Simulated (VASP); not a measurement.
# Al10C in VASP: notebook, part 2 of 2

VASP 6.6.1. The steps go on from the part before.

## Step 3: Single point, PBEsol

The input, INCAR:

```
SYSTEM = Al10C
  PREC = Accurate
  ENCUT = 520
  EDIFF = 1E-6
  ISMEAR = 0
  SIGMA = 0.1
  LREAL = .FALSE.
  LASPH = .TRUE.
  NELM = 80
  ALGO = Normal
  ISIF = 2
  LWAVE = .FALSE.
  LCHARG = .FALSE.
  LDIPOL = .TRUE.
  IDIPOL = 3
  DIPOL = 0.5 0.5 0.502
  GGA = PS
  NBANDS = 28
```

The input, KPOINTS:

```
Automatic mesh
0
G
  12 12 1
  0 0 0
```

The input, POSCAR:

```
Al10C
1.0
    2.8362844918      0.0000000000      0.0000000000
   -1.4181422459      2.4562944222      0.0000000000
    0.0000000000      0.0000000000     39.9748362768
Al C
10 1
Direct
    0.3333333333      0.6666666667      0.2126337664
    0.0000000000      0.0000000000      0.2709338767
    0.6666666666      0.3333333333      0.3292339870
    0.0000000000      0.0000000000      0.3875340974
    0.3333333333      0.6666666667      0.4458342076
    0.0000000000      0.0000000000      0.5035201780
    0.6666666666      0.3333333333      0.5614996803
    0.0000000000      0.0000000000      0.6197912000
    0.3333333333      0.6666666667      0.6776229413
    0.0000000000      0.0000000000      0.7366719062
    0.2500000000      0.5000000000      0.7718637994
```

Potentials or basis: VASP PAW PBE potentials, release 64 (Al, C).

On the command line:

```bash
$ cat potpaw_PBE.64/Al/POTCAR potpaw_PBE.64/C/POTCAR > POTCAR
$ mpirun -np 1 vasp_std > vasp.out
```

OUTCAR:

```text
SYSTEM = Al10C
   PREC = Accurate
   ENCUT = 520
   EDIFF = 1E-6
   ISMEAR = 0
   LREAL = .FALSE.
   LASPH = .TRUE.
   NELM = 80
   ISIF = 2
   GGA = PS

 ion  position               nearest neighbor table
   1  0.333  0.667  0.213-   2 2.85   2 2.85   2 2.85
   2  0.000  0.000  0.271-   1 2.85   3 2.85   1 2.85   3 2.85   1 2.85   3 2.85
   3  0.667  0.333  0.329-   2 2.85   2 2.85   2 2.85   4 2.85   4 2.85   4 2.85
   4  0.000  0.000  0.388-   5 2.85   5 2.85   5 2.85   3 2.85   3 2.85   3 2.85
   5  0.333  0.667  0.446-   6 2.83   6 2.83   6 2.83   4 2.85   4 2.85   4 2.85
   6  0.000  0.000  0.504-   5 2.83   5 2.83   5 2.83   7 2.84   7 2.84   7 2.84
   7  0.667  0.333  0.561-   6 2.84   6 2.84   6 2.84   8 2.85   8 2.85   8 2.85
   8  0.000  0.000  0.620-   9 2.83   9 2.83   9 2.83   7 2.85   7 2.85   7 2.85
   9  0.333  0.667  0.678-   8 2.83   8 2.83   8 2.83  10 2.87  10 2.87  10 2.87
  10  0.000  0.000  0.737-  11 1.87  11 2.34  11 2.34   9 2.87   9 2.87   9 2.87
  11  0.250  0.500  0.772-  10 1.87  10 2.34  10 2.34

  LATTYP: Found a hexagonal cell.
 ALAT       =     2.8362844918
 C/A-ratio  =    14.0940855518

  Lattice vectors:

 A1 = (   2.8362844918,   0.0000000000,   0.0000000000)
 A2 = (  -1.4181422459,   2.4562944222,   0.0000000000)
 A3 = (   0.0000000000,   0.0000000000,  39.9748362768)

Analysis of symmetry for initial positions (statically):
=====================================================================
 Subroutine PRICEL returns:
 Original cell was already a primitive cell.

 Routine SETGRP: Setting up the symmetry group for a
 hexagonal supercell.

 Subroutine GETGRP returns: Found  2 space group operations
 (whereof  2 operations were pure point group operations)
 out of a pool of 24 trial point group operations.

The static configuration has the point symmetry C_1h.

Analysis of symmetry for dynamics (positions and initial velocities):
=====================================================================
 Subroutine PRICEL returns:
 Original cell was already a primitive cell.

 Routine SETGRP: Setting up the symmetry group for a
 hexagonal supercell.

 Subroutine GETGRP returns: Found  2 space group operations
 (whereof  2 operations were pure point group operations)
 out of a pool of 24 trial point group operations.

The dynamic configuration has the point symmetry C_1h.

 Subroutine INISYM returns: Found  2 space group operations
 (whereof  2 operations are pure point group operations),
 and found     1 'primitive' translations

----------------------------------------------------------------------------------------

                                     Primitive cell

  volume of cell :     278.4947

  direct lattice vectors                    reciprocal lattice vectors
     2.836284492  0.000000000  0.000000000     0.352573941  0.203558660  0.000000000
    -1.418142246  2.456294422  0.000000000     0.000000000  0.407117319  0.000000000
     0.000000000  0.000000000 39.974836277     0.000000000  0.000000000  0.025015737

  length of vectors
     2.836284492  2.836284492 39.974836277     0.407117319  0.407117319  0.025015737

  position of ions in fractional coordinates (direct lattice)
     0.333333333  0.666666667  0.212633766
[... 83 lines left out ...]
   ions per type =              10   1
   NGX,Y,Z   is equivalent  to a cutoff of  14.07, 14.07, 12.48 a.u.
   NGXF,Y,Z  is equivalent  to a cutoff of  28.13, 28.13, 24.95 a.u.
 SYSTEM =  Al10C
   PREC   = accura    normal or accurate (medium, high low for compatibility)
   ISTART =      0    job   : 0-new  1-cont  2-samecut
   ICHARG =      2    charge: 1-file 2-atom 10-const
   ISPIN  =      1    spin polarized calculation?
   LNONCOLLINEAR =      F non collinear calculations
   LSORBIT =      F    spin-orbit coupling
   LASPH  =      T    aspherical Exc in radial PAW
   ENCUT  =  520.0 eV  38.22 Ry    6.18 a.u.   5.27  5.27 74.33*2*pi/ulx,y,z
   NELM   =     80;   NELMIN=  2; NELMDL= -5     # of ELM steps
   EDIFF  = 0.1E-05   stopping-criterion for ELM
   LREAL  =      F    real-space projection
   EDIFFG = 0.1E-04   stopping-criterion for IOM
   NSW    =      0    number of steps for IOM
   IBRION =     -1    ionic relax: 0-MD 1-quasi-New 2-CG
   NFREE  =      0    steps in history (QN), initial steepest desc. (CG)
   ISIF   =      2    stress and relaxation
   ISYM   =      2    0-nonsym 1-usesym 2-fastsym
   POTIM  = 0.5000    time-step for ionic-motion
   TEBEG  =    0.0;   TEEND  =   0.0 temperature during run
   PSTRESS=    0.0 pullay stress
   NELECT =      34.0000    total number of electrons
   NUPDOWN=      -1.0000    fix difference up-down
   EMIN   =  10.00;   EMAX   =-10.00  energy-range for DOS
   EFERMI =   0.00;   METHOD = LEGACY
   ISMEAR =     0;   SIGMA  =   0.10  broadening in eV -4-tet -1-fermi 0-gaus
   EFERMI_NEDOS =   21; number of points for ismear=-14 and -15
   IALGO  =     38    algorithm
   IMIX   =      4    mixing-type and parameters
     AMIX     =   0.40;   BMIX     =  1.00
     AMIX_MAG =   1.60;   BMIX_MAG =  1.00
  volume/ion in A,a.u.               =      25.32       170.85
  Fermi-wavevector in a.u.,A,eV,Ry     =   0.812136  1.534715  8.973928  0.659565
  Thomas-Fermi vector in A             =   1.921624
   LORBIT       =      0    0 simple, 1 ext, 2 COOP (PROOUT), +10 PAW based schemes
   GGA     = PS    functional components
   LHFCALC =     F    Hartree Fock is set to
   AEXX    =    0.0000 exact exchange contribution
   IVDW    =     0    specifies the selected vdW correction
   LEPSILON=     F    determine dielectric tensor
   LRPA    =     F    only Hartree local field effects (RPA)
 non-spin polarized calculation
 Gauss-broadening in eV      SIGMA  =   0.10
  energy-cutoff  :      520.00
  volume of cell :      278.49
 maximum number of plane-waves:      7543
 NGX is ok and might be reduce to    24
   NGX = 11   NGY = 11   NGZ =149

 number of electron      34.0000000 magnetization

 dipolmoment           0.000000      0.000000      0.114772 electrons x Angstroem

 Free energy of the ion-electron system (eV)
  ---------------------------------------------------
  ext. energy  EPLUGINS =         0.00000000
  ---------------------------------------------------
  free energy    TOTEN  =       -45.51644196 eV

  energy without entropy =      -45.49823095  energy(sigma->0) =      -45.50733645

 E-fermi :   2.6428     XC(G=0):  -6.7744

 val. band max:        2.6413058764   @ k =   0.2500   0.1667   0.0000
 cond. band min:       2.6478190700   @ k =   0.2500  -0.0000   0.0000
 fundamental gap:      0.0065131936
 Fermi energy:         2.6428483173

 k-point     1 :       0.0000    0.0000    0.0000
  band No.  band energies     occupation
      1      -9.9785      2.00000
      2      -8.5494      2.00000
      3      -8.3083      2.00000
      4      -7.9650      2.00000
      5      -7.4728      2.00000
      6      -6.8492      2.00000
[... 733 lines left out ...]
     27       6.4470      0.00000
     28       6.7856      0.00000

 [... further k-points ...]

------------------------ aborting loop because EDIFF is reached ----------------------------------------

 vacuum level on the upper side and lower side of the slab       (xc-potential included)         1.383        -1.634

  FORCE on cell =-STRESS in cart. coord.  units (eV):
  Direction    XX          YY          ZZ          XY          YZ          ZX
  --------------------------------------------------------------------------------------
  -------------------------------------------------------------------------------------
  Total       -1.0221464      0.8855750     -0.3747374      0.0000000      2.8720279      0.0000000
  in kB       -5.8803989      5.0947046     -2.1558608      0.0000000     16.5227497      0.0000000
  external PRESSURE =      -0.9805184 kB  Pullay stress =       0.0000000 kB

 VOLUME and BASIS-vectors are now :
 -----------------------------------------------------------------------------
  energy-cutoff  :      520.00
  volume of cell :      278.49
      direct lattice vectors                 reciprocal lattice vectors
     2.836284492  0.000000000  0.000000000     0.352573941  0.203558660  0.000000000
    -1.418142246  2.456294422  0.000000000     0.000000000  0.407117319  0.000000000
     0.000000000  0.000000000 39.974836277     0.000000000  0.000000000  0.025015737

 POSITION                                       TOTAL-FORCE (eV/Angst)
 -----------------------------------------------------------------------------------
     -0.00000      1.63753      8.50000         0.000000     -0.000573      0.018243
      0.00000      0.00000     10.83054         0.000000     -0.002219      0.038197
      1.41814      0.81876     13.16107         0.000000     -0.000710     -0.043435
      0.00000      0.00000     15.49161         0.000000     -0.005943      0.061398
     -0.00000      1.63753     17.82215         0.000000     -0.003160     -0.068353
      0.00000      0.00000     20.12814        -0.000000      0.011185     -0.026673
      1.41814      0.81876     22.44586         0.000000      0.005664      0.083567
      0.00000      0.00000     24.77605         0.000000      0.014048     -0.100863
     -0.00000      1.63753     27.08787         0.000000      0.037332      0.038049
      0.00000      0.00000     29.44834         0.000000     -2.177281     -0.019256
      0.00000      1.22815     30.85513         0.000000      2.121656      0.019126
 -----------------------------------------------------------------------------------
    total drift:                               -0.000000     -0.000069     -0.000117

  FREE ENERGIE OF THE ION-ELECTRON SYSTEM (eV)
  ---------------------------------------------------
  free  energy   TOTEN  =       -45.5164419622 eV

  energy  without entropy=      -45.4982309469  energy(sigma->0) =      -45.50733645

 vacuum level on the upper side and lower side of the slab         9.575         6.545
```

Run time: 9.3 min. Hardware: 1 thread of Intel Xeon 6975P-C (Granite Rapids), shared host; peak memory 0.55 GiB.

Results:

* Free energy: -45.5164 eV
* Largest force: 2.177 eV/Å
* Band gap on the k mesh: zero (band 17 reaches 4.97 eV, above the bottom of band 18 at 1.31 eV)

Forces in eV/Å, atoms in the order of the input:
```
Al   0.000 -0.001  0.018
Al   0.000 -0.002  0.038
Al   0.000 -0.001 -0.043
Al   0.000 -0.006  0.061
Al   0.000 -0.003 -0.068
Al   0.000  0.011 -0.027
Al   0.000  0.006  0.084
Al   0.000  0.014 -0.101
Al   0.000  0.037  0.038
Al   0.000 -2.177 -0.019
C    0.000  2.122  0.019
```

Levels at points of the mesh, in eV from the Fermi level:
```tsv
k point	band 12	band 13	band 14	band 15	band 16	band 17	band 18	band 19	band 20	band 21
(0.00, 0.00, 0.00)	-3.66	-2.48	-1.27	0.03	1.39	2.33	2.84	2.90	3.91	4.70
(0.50, 0.00, 0.00)	-3.28	-2.87	-2.75	-2.22	-2.10	-1.12	-0.87	-0.43	0.02	0.40
(0.00, 0.50, 0.00)	-3.42	-2.86	-2.79	-2.19	-2.07	-1.20	-0.98	-0.43	-0.03	0.46
```

Caveat: the PAW data sets were made with another functional, which shifts forces and pressure a little.

## Step 4: Single point, PBEsol

The input, INCAR:

```
SYSTEM = Al10C
PREC = Accurate
ENCUT = 520
EDIFF = 1E-6
ISMEAR = 0
SIGMA = 0.1
LREAL = .FALSE.
LASPH = .TRUE.
NELM = 60
ALGO = Normal
ISIF = 2
LWAVE = .FALSE.
LCHARG = .TRUE.
LDIPOL = .TRUE.
IDIPOL = 3
DIPOL = 0.5 0.5 0.502
GGA = PS
LELF = .TRUE.
LVHAR = .TRUE.
LVACPOTAV = .TRUE.
NBANDS = 28
```

The input, KPOINTS:

```
regular mesh
0
G
  12 12 1
  0 0 0
```

The input, POSCAR:

```
Al10C
1.0
    2.8362844918      0.0000000000      0.0000000000
   -1.4181422459      2.4562944222      0.0000000000
    0.0000000000      0.0000000000     39.9748362768
Al C
10 1
Direct
    0.3333333333      0.6666666667      0.2126337664
    0.0000000000      0.0000000000      0.2709338767
    0.6666666667      0.3333333334      0.3292339870
    0.0000000000      0.0000000000      0.3875340974
    0.3333333333      0.6666666667      0.4458342076
    0.0000000000      0.0000000000      0.5035201780
    0.6666666667      0.3333333334      0.5614996803
    0.0000000000      0.0000000000      0.6197912000
    0.3333333333      0.6666666667      0.6776229413
    0.0000000000      0.0000000000      0.7366719062
    0.5000000000      0.2500000000      0.7723416781
```

On the command line:

```bash
$ cat potpaw_PBE.64/Al/POTCAR potpaw_PBE.64/C/POTCAR > POTCAR
$ mpirun -np 1 vasp_std > vasp.out
```

It took 10 min on 1 thread of Intel Xeon 6975P-C (Granite Rapids), shared host; peak memory 0.55 GiB.

Results (log left out):

```
Free energy            : -45.5484 eV
Largest force          : 1.999 eV/Å
Band gap on the k mesh : zero (band 17 reaches 5.02 eV, above the bottom of band 18 at 1.36 eV)
```

Forces on the atoms (eV/Å):
```
Al   0.001  0.001  0.028
Al  -0.002 -0.001  0.024
Al   0.005  0.003 -0.024
Al  -0.005 -0.003  0.028
Al  -0.001 -0.001 -0.028
Al   0.008  0.005 -0.047
Al  -0.014 -0.008  0.107
Al   0.015  0.009 -0.084
Al  -0.009 -0.005 -0.020
Al  -1.730 -0.999  0.009
C    1.732  1.000  0.007
```

Levels at points of the mesh, in eV from the Fermi level:
```
           k point  band 14  band 15  band 16  band 17  band 18  band 19
(0.00, 0.00, 0.00)    -1.24     0.06     1.41     2.43     2.93     2.94
(0.50, 0.00, 0.00)    -2.77    -2.16    -2.04    -1.17    -0.96    -0.39
(0.00, 0.50, 0.00)    -2.67    -2.16    -1.87    -1.30    -0.97    -0.39
```

Caveat: the PAW data sets were made with another functional, which shifts forces and pressure a little.
